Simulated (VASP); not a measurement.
# LiFeP (P4/nmm) in VASP: single point with PBEsol

Aim: the single point of LiFeP with PBEsol.

Program: VASP 6.6.1. These are calculated values, not measurements. Logs are shortened: lines on timing, memory, paths and dates and some standing lists are left out, and cuts for length are marked.

### 1 The cell of the first run

The structure is tetragonal, space group P4/nmm (No. 129). Conventional cell: a = 3.667 Å, b = 3.667 Å, c = 5.829 Å, α = 90.00°, β = 90.00°, γ = 90.00°. Li (site symmetry 4mm) has 6 P at 2.63 to 3.20 Å and 4 Fe at 2.72 Å and 4 Li at 3.16 Å within 3.5 Å. Within 2.9 Å of Fe (site symmetry -4m2) lie 4 P at 2.19 Å and 4 Fe at 2.59 Å and 4 Li at 2.72 Å. P (site symmetry 4mm) has 4 Fe at 2.19 Å and 5 Li at 2.63 to 2.72 Å within 2.9 Å.

### 2 Single point, PBEsol

Input file INCAR:

```
SYSTEM = LiFeP
PREC     = Accurate       ! precision mode
ENCUT    = 750            ! plane-wave cutoff, eV
EDIFF    = 1E-6           ! SCF threshold, eV
ISMEAR   = 0              ! smearing method
SIGMA    = 0.1            ! smearing width, eV
LREAL    = .False.        ! projectors in reciprocal space
LASPH    = .True.         ! aspherical terms in the spheres
NELM     = 120            ! most SCF steps
ALGO     = Normal         ! electronic algorithm
ISIF     = 2              ! what is computed and relaxed
LWAVE    = .False.        ! write WAVECAR
LCHARG   = .False.        ! write CHGCAR
GGA      = PS             ! functional
NBANDS   = 25             ! bands
GGA_COMPAT= .False.
```

Input file KPOINTS:

```
regular mesh
0
Gamma
  14 14 8
  0 0 0
```

Input file POSCAR:

```
LiFeP
1.0
    3.6669254000      0.0000000000      0.0000000000
    0.0000000000      3.6669254000      0.0000000000
    0.0000000000      0.0000000000      5.8293035200
Li Fe P
2 2 2
Direct
    0.0000000000      0.5000000000      0.6545373900
    0.5000000000      0.0000000000      0.3454626100
    0.0000000000      0.0000000000      0.0000000000
    0.5000000000      0.5000000000      0.0000000000
    0.5000000000      0.0000000000      0.7957892200
    0.0000000000      0.5000000000      0.2042107800
```

Potentials or basis: VASP PAW PBE potentials, release 64 (Li_sv, Fe, P).

On the command line:

```sh
> cat potpaw_PBE.64/Li_sv/POTCAR potpaw_PBE.64/Fe/POTCAR potpaw_PBE.64/P/POTCAR > POTCAR
> mpirun -np 1 vasp_std > vasp.out
```

OUTCAR:

```text
SYSTEM = LiFeP
   PREC = Accurate
   ENCUT = 750
   EDIFF = 1E-6
   ISMEAR = 0
   LREAL = .False.
   LASPH = .True.
   NELM = 120
   ISIF = 2
   GGA = PS

 ion  position               nearest neighbor table
   1  0.000  0.500  0.655-   6 2.63   5 2.72   5 2.72   5 2.72   5 2.72   3 2.72   4 2.72   4 2.72
                             3 2.72
   2  0.500  0.000  0.345-   5 2.63   6 2.72   6 2.72   6 2.72   6 2.72   3 2.72   3 2.72   4 2.72
                             4 2.72
   3  0.000  0.000  0.000-   5 2.19   6 2.19   6 2.19   5 2.19   4 2.59   4 2.59   4 2.59   4 2.59
                             2 2.72   1 2.72   2 2.72   1 2.72
   4  0.500  0.500  0.000-   5 2.19   6 2.19   5 2.19   6 2.19   3 2.59   3 2.59   3 2.59   3 2.59
                             1 2.72   2 2.72   2 2.72   1 2.72
   5  0.500  0.000  0.796-   3 2.19   4 2.19   4 2.19   3 2.19   2 2.63   1 2.72   1 2.72   1 2.72
                             1 2.72
   6  0.000  0.500  0.204-   3 2.19   4 2.19   3 2.19   4 2.19   1 2.63   2 2.72   2 2.72   2 2.72
                             2 2.72

  LATTYP: Found a simple tetragonal cell.
 ALAT       =     3.6669254000
 C/A-ratio  =     1.5896978760

  Lattice vectors:

 A1 = (   3.6669254000,   0.0000000000,   0.0000000000)
 A2 = (   0.0000000000,   3.6669254000,   0.0000000000)
 A3 = (   0.0000000000,   0.0000000000,   5.8293035200)

Analysis of symmetry for initial positions (statically):
=====================================================================
 Subroutine PRICEL returns:
 Original cell was already a primitive cell.

 Routine SETGRP: Setting up the symmetry group for a
 simple tetragonal supercell.

 Subroutine GETGRP returns: Found 16 space group operations
 (whereof  8 operations were pure point group operations)
 out of a pool of 16 trial point group operations.

The static configuration has the point symmetry D_2d.
 The point group associated with its full space group is D_4h.

Analysis of symmetry for dynamics (positions and initial velocities):
=====================================================================
 Subroutine PRICEL returns:
 Original cell was already a primitive cell.

 Routine SETGRP: Setting up the symmetry group for a
 simple tetragonal supercell.

 Subroutine GETGRP returns: Found 16 space group operations
 (whereof  8 operations were pure point group operations)
 out of a pool of 16 trial point group operations.

The dynamic configuration has the point symmetry D_2d.
 The point group associated with its full space group is D_4h.

 Subroutine INISYM returns: Found 16 space group operations
 (whereof  8 operations are pure point group operations),
 and found     1 'primitive' translations

----------------------------------------------------------------------------------------

                                     Primitive cell

  volume of cell :      78.3828

  direct lattice vectors                    reciprocal lattice vectors
     3.666925400  0.000000000  0.000000000     0.272708029  0.000000000  0.000000000
     0.000000000  3.666925400  0.000000000     0.000000000  0.272708029  0.000000000
     0.000000000  0.000000000  5.829303520     0.000000000  0.000000000  0.171547080

  length of vectors
     3.666925400  3.666925400  5.829303520     0.272708029  0.272708029  0.171547080

  position of ions in fractional coordinates (direct lattice)
     0.000000000  0.500000000  0.654537390
     0.500000000  0.000000000  0.345462610
     0.000000000  0.000000000  0.000000000
     0.500000000  0.500000000  0.000000000
     0.500000000  0.000000000  0.795789220
     0.000000000  0.500000000  0.204210780

  ion indices of the primitive-cell ions
   primitive index   ion index
                 1           1
                 2           2
                 3           3
                 4           4
                 5           5
                 6           6

----------------------------------------------------------------------------------------

 KPOINTS: regular mesh

Automatic generation of k-mesh.
 Grid dimensions read from file:
 generate k-points for:   14   14    8

 Generating k-lattice:

  Cartesian coordinates                     Fractional coordinates (reciprocal lattice)
     0.019479145  0.000000000  0.000000000     0.071428571  0.000000000  0.000000000
     0.000000000  0.019479145  0.000000000     0.000000000  0.071428571  0.000000000
     0.000000000  0.000000000  0.021443385     0.000000000  0.000000000  0.125000000

  Length of vectors
     0.019479145  0.019479145  0.021443385

  Shift w.r.t. Gamma in fractional coordinates (k-lattice)
     0.000000000  0.000000000  0.000000000

 Subroutine IBZKPT returns following result:
 ===========================================

 Found    180 irreducible k-points:

 Following reciprocal coordinates:
            Coordinates               Weight
  0.000000  0.000000  0.000000      1.000000
  0.071429  0.000000  0.000000      4.000000
  0.142857  0.000000  0.000000      4.000000
  0.214286  0.000000  0.000000      4.000000
  0.285714  0.000000  0.000000      4.000000
  0.357143  0.000000  0.000000      4.000000
[... 16 lines left out ...]
  0.285714  0.214286  0.000000      8.000000
  0.357143  0.214286  0.000000      8.000000
 [... further k-points ...]
   k-points           NKPTS =    180   k-points in BZ     NKDIM =    180   number of bands    NBANDS=     25
   number of dos      NEDOS =    301   number of ions     NIONS =      6
   total plane-waves  NPLWV =  69984
   dimension x,y,z NGX =    36 NGY =   36 NGZ =   54
   dimension x,y,z NGXF=    72 NGYF=   72 NGZF=  108
   ions per type =               2   2   2
   NGX,Y,Z   is equivalent  to a cutoff of  16.32, 16.32, 15.40 a.u.
   NGXF,Y,Z  is equivalent  to a cutoff of  32.64, 32.64, 30.80 a.u.
 SYSTEM =  LiFeP
   PREC   = accura    normal or accurate (medium, high low for compatibility)
   ISTART =      0    job   : 0-new  1-cont  2-samecut
   ICHARG =      2    charge: 1-file 2-atom 10-const
   ISPIN  =      1    spin polarized calculation?
   LNONCOLLINEAR =      F non collinear calculations
   LSORBIT =      F    spin-orbit coupling
   LASPH  =      T    aspherical Exc in radial PAW
   ENCUT  =  750.0 eV  55.12 Ry    7.42 a.u.   8.19  8.19 13.02*2*pi/ulx,y,z
   NELM   =    120;   NELMIN=  2; NELMDL= -5     # of ELM steps
   EDIFF  = 0.1E-05   stopping-criterion for ELM
   LREAL  =      F    real-space projection
   EDIFFG = 0.1E-04   stopping-criterion for IOM
   NSW    =      0    number of steps for IOM
   IBRION =     -1    ionic relax: 0-MD 1-quasi-New 2-CG
   NFREE  =      0    steps in history (QN), initial steepest desc. (CG)
   ISIF   =      2    stress and relaxation
   ISYM   =      2    0-nonsym 1-usesym 2-fastsym
   POTIM  = 0.5000    time-step for ionic-motion
   TEBEG  =    0.0;   TEEND  =   0.0 temperature during run
   PSTRESS=    0.0 pullay stress
   NELECT =      32.0000    total number of electrons
   NUPDOWN=      -1.0000    fix difference up-down
   EMIN   =  10.00;   EMAX   =-10.00  energy-range for DOS
   EFERMI =   0.00;   METHOD = LEGACY
   ISMEAR =     0;   SIGMA  =   0.10  broadening in eV -4-tet -1-fermi 0-gaus
   EFERMI_NEDOS =   21; number of points for ismear=-14 and -15
   IALGO  =     38    algorithm
   IMIX   =      4    mixing-type and parameters
     AMIX     =   0.40;   BMIX     =  1.00
     AMIX_MAG =   1.60;   BMIX_MAG =  1.00
  volume/ion in A,a.u.               =      13.06        88.16
  Fermi-wavevector in a.u.,A,eV,Ry     =   1.214464  2.295004 20.067534  1.474922
  Thomas-Fermi vector in A             =   2.349883
   LORBIT       =      0    0 simple, 1 ext, 2 COOP (PROOUT), +10 PAW based schemes
   GGA     = PS    functional components
   LHFCALC =     F    Hartree Fock is set to
   AEXX    =    0.0000 exact exchange contribution
   IVDW    =     0    specifies the selected vdW correction
   LEPSILON=     F    determine dielectric tensor
   LRPA    =     F    only Hartree local field effects (RPA)
 non-spin polarized calculation
 Gauss-broadening in eV      SIGMA  =   0.10
  energy-cutoff  :      750.00
  volume of cell :       78.38
 maximum number of plane-waves:      3684
 NGX is ok and might be reduce to    36
   NGX = 17   NGY = 17   NGZ = 27

 number of electron      31.9999991 magnetization

 Free energy of the ion-electron system (eV)
  ---------------------------------------------------
  ext. energy  EPLUGINS =         0.00000000
  ---------------------------------------------------
  free energy    TOTEN  =       -37.58574664 eV

  energy without entropy =      -37.57023335  energy(sigma->0) =      -37.57798999

 E-fermi :   5.5019     XC(G=0): -10.6325

 val. band max:        5.5008546704   @ k =   0.1429   0.0000   0.1250
 cond. band min:       5.5094876621   @ k =   0.5000   0.3571   0.1250
 fundamental gap:      0.0086329916
 Fermi energy:         5.5019346021

 k-point     1 :       0.0000    0.0000    0.0000
  band No.  band energies     occupation
      1     -39.7351      2.00000
      2     -39.7252      2.00000
      3      -6.9929      2.00000
      4      -4.9989      2.00000
      5      -0.1231      2.00000
      6       0.7548      2.00000
[... 17 lines left out ...]
     24      11.4426      0.00000
     25      11.4495      0.00000

 k-point     2 :       0.0714    0.0000    0.0000
  band No.  band energies     occupation
      1     -39.7349      2.00000
      2     -39.7253      2.00000
      3      -6.9511      2.00000
      4      -4.9926      2.00000
      5      -0.0829      2.00000
      6       0.7819      2.00000
[... 17 lines left out ...]
     24      11.5307      0.00000
     25      11.6158      0.00000

 k-point     3 :       0.1429    0.0000    0.0000
  band No.  band energies     occupation
      1     -39.7344      2.00000
      2     -39.7255      2.00000
      3      -6.8281      2.00000
      4      -4.9788      2.00000
      5       0.0340      2.00000
      6       0.8509      2.00000
[... 552 lines left out ...]
 k-point    23 :       0.2857    0.2143    0.0000
  band No.  band energies     occupation
      1     -39.7316      2.00000
      2     -39.7268      2.00000
      3      -6.0383      2.00000
      4      -4.8753      2.00000
      5       0.4573      2.00000
      6       0.7243      2.00000
[... 17 lines left out ...]
     24      12.6736      0.00000
     25      12.8581      0.00000

 k-point    24 :       0.3571    0.2143    0.0000
  band No.  band energies     occupation
      1     -39.7307      2.00000
      2     -39.7274      2.00000
      3      -5.7569      2.00000
      4      -4.9086      2.00000
      5       0.3062      2.00000
      6       0.3887      2.00000
[... 17 lines left out ...]
     24      12.3369      0.00000
     25      13.1183      0.00000

 [... further k-points ...]

------------------------ aborting loop because EDIFF is reached ----------------------------------------

  FORCE on cell =-STRESS in cart. coord.  units (eV):
  Direction    XX          YY          ZZ          XY          YZ          ZX
  --------------------------------------------------------------------------------------
  -------------------------------------------------------------------------------------
  Total       -0.3020798     -0.3020798     -0.0651606      0.0000000      0.0000000     -0.0000000
  in kB       -6.1746372     -6.1746372     -1.3319089      0.0000000      0.0000000     -0.0000000
  external PRESSURE =      -4.5603944 kB  Pullay stress =       0.0000000 kB

 VOLUME and BASIS-vectors are now :
 -----------------------------------------------------------------------------
  energy-cutoff  :      750.00
  volume of cell :       78.38
      direct lattice vectors                 reciprocal lattice vectors
     3.666925400  0.000000000  0.000000000     0.272708029  0.000000000  0.000000000
     0.000000000  3.666925400  0.000000000     0.000000000  0.272708029  0.000000000
     0.000000000  0.000000000  5.829303520     0.000000000  0.000000000  0.171547080

 POSITION                                       TOTAL-FORCE (eV/Angst)
 -----------------------------------------------------------------------------------
      0.00000      1.83346      3.81550         0.000000      0.000000      0.002372
      1.83346      0.00000      2.01381         0.000000     -0.000000     -0.002372
      0.00000      0.00000      0.00000         0.000000      0.000000      0.000000
      1.83346      1.83346      0.00000         0.000000     -0.000000      0.000000
      1.83346      0.00000      4.63890        -0.000000      0.000000     -0.131099
      0.00000      1.83346      1.19041         0.000000     -0.000000      0.131099
 -----------------------------------------------------------------------------------
    total drift:                                0.000000      0.000000     -0.000000

  FREE ENERGIE OF THE ION-ELECTRON SYSTEM (eV)
  ---------------------------------------------------
  free  energy   TOTEN  =       -37.5857466418 eV

  energy  without entropy=      -37.5702333467  energy(sigma->0) =      -37.57798999
```

Run time: 17 min. Hardware: 1 thread of Intel Xeon 8259CL, shared host; peak memory 0.66 GiB.

What came out:

| Item | Value |
| --- | --- |
| Free energy | -37.5857 eV |
| Pressure | -0.5 GPa |
| Largest force | 0.131 eV/Å |
| Band gap on the k mesh | zero (bands 16 and 17 overlap by 0.59 eV) |

Forces on the atoms (eV/Å):
```
Li   0.000  0.000  0.002
Li   0.000  0.000 -0.002
Fe   0.000  0.000  0.000
Fe   0.000  0.000  0.000
P    0.000  0.000 -0.131
P    0.000  0.000  0.131
```

Stress tensor (GPa, compression positive):
```
-0.62  0.00  0.00
 0.00 -0.62  0.00
 0.00  0.00 -0.13
```

Levels at points of the mesh, in eV from the Fermi level:
```tsv
k point	band 13	band 14	band 15	band 16	band 17	band 18	band 19	band 20
(0.00, 0.00, 0.00)	-0.69	0.10	0.18	0.18	1.03	2.37	3.63	3.63
(0.50, 0.00, 0.00)	-1.23	-1.23	-0.56	-0.56	1.06	1.06	2.44	2.44
(0.50, 0.50, 0.00)	-2.01	-2.01	-0.56	-0.56	-0.26	-0.26	1.17	1.17
(0.00, 0.00, 0.50)	-0.17	0.10	0.31	0.31	0.33	1.03	2.77	2.77
(0.50, 0.00, 0.50)	-1.23	-1.23	-0.92	-0.92	2.01	2.01	2.65	2.65
(0.50, 0.50, 0.50)	-1.78	-1.78	-0.97	-0.97	-0.26	-0.26	1.45	1.45
```

Caveat: the PAW data sets were made with another functional, which shifts forces and pressure a little; the run has no spin polarisation.
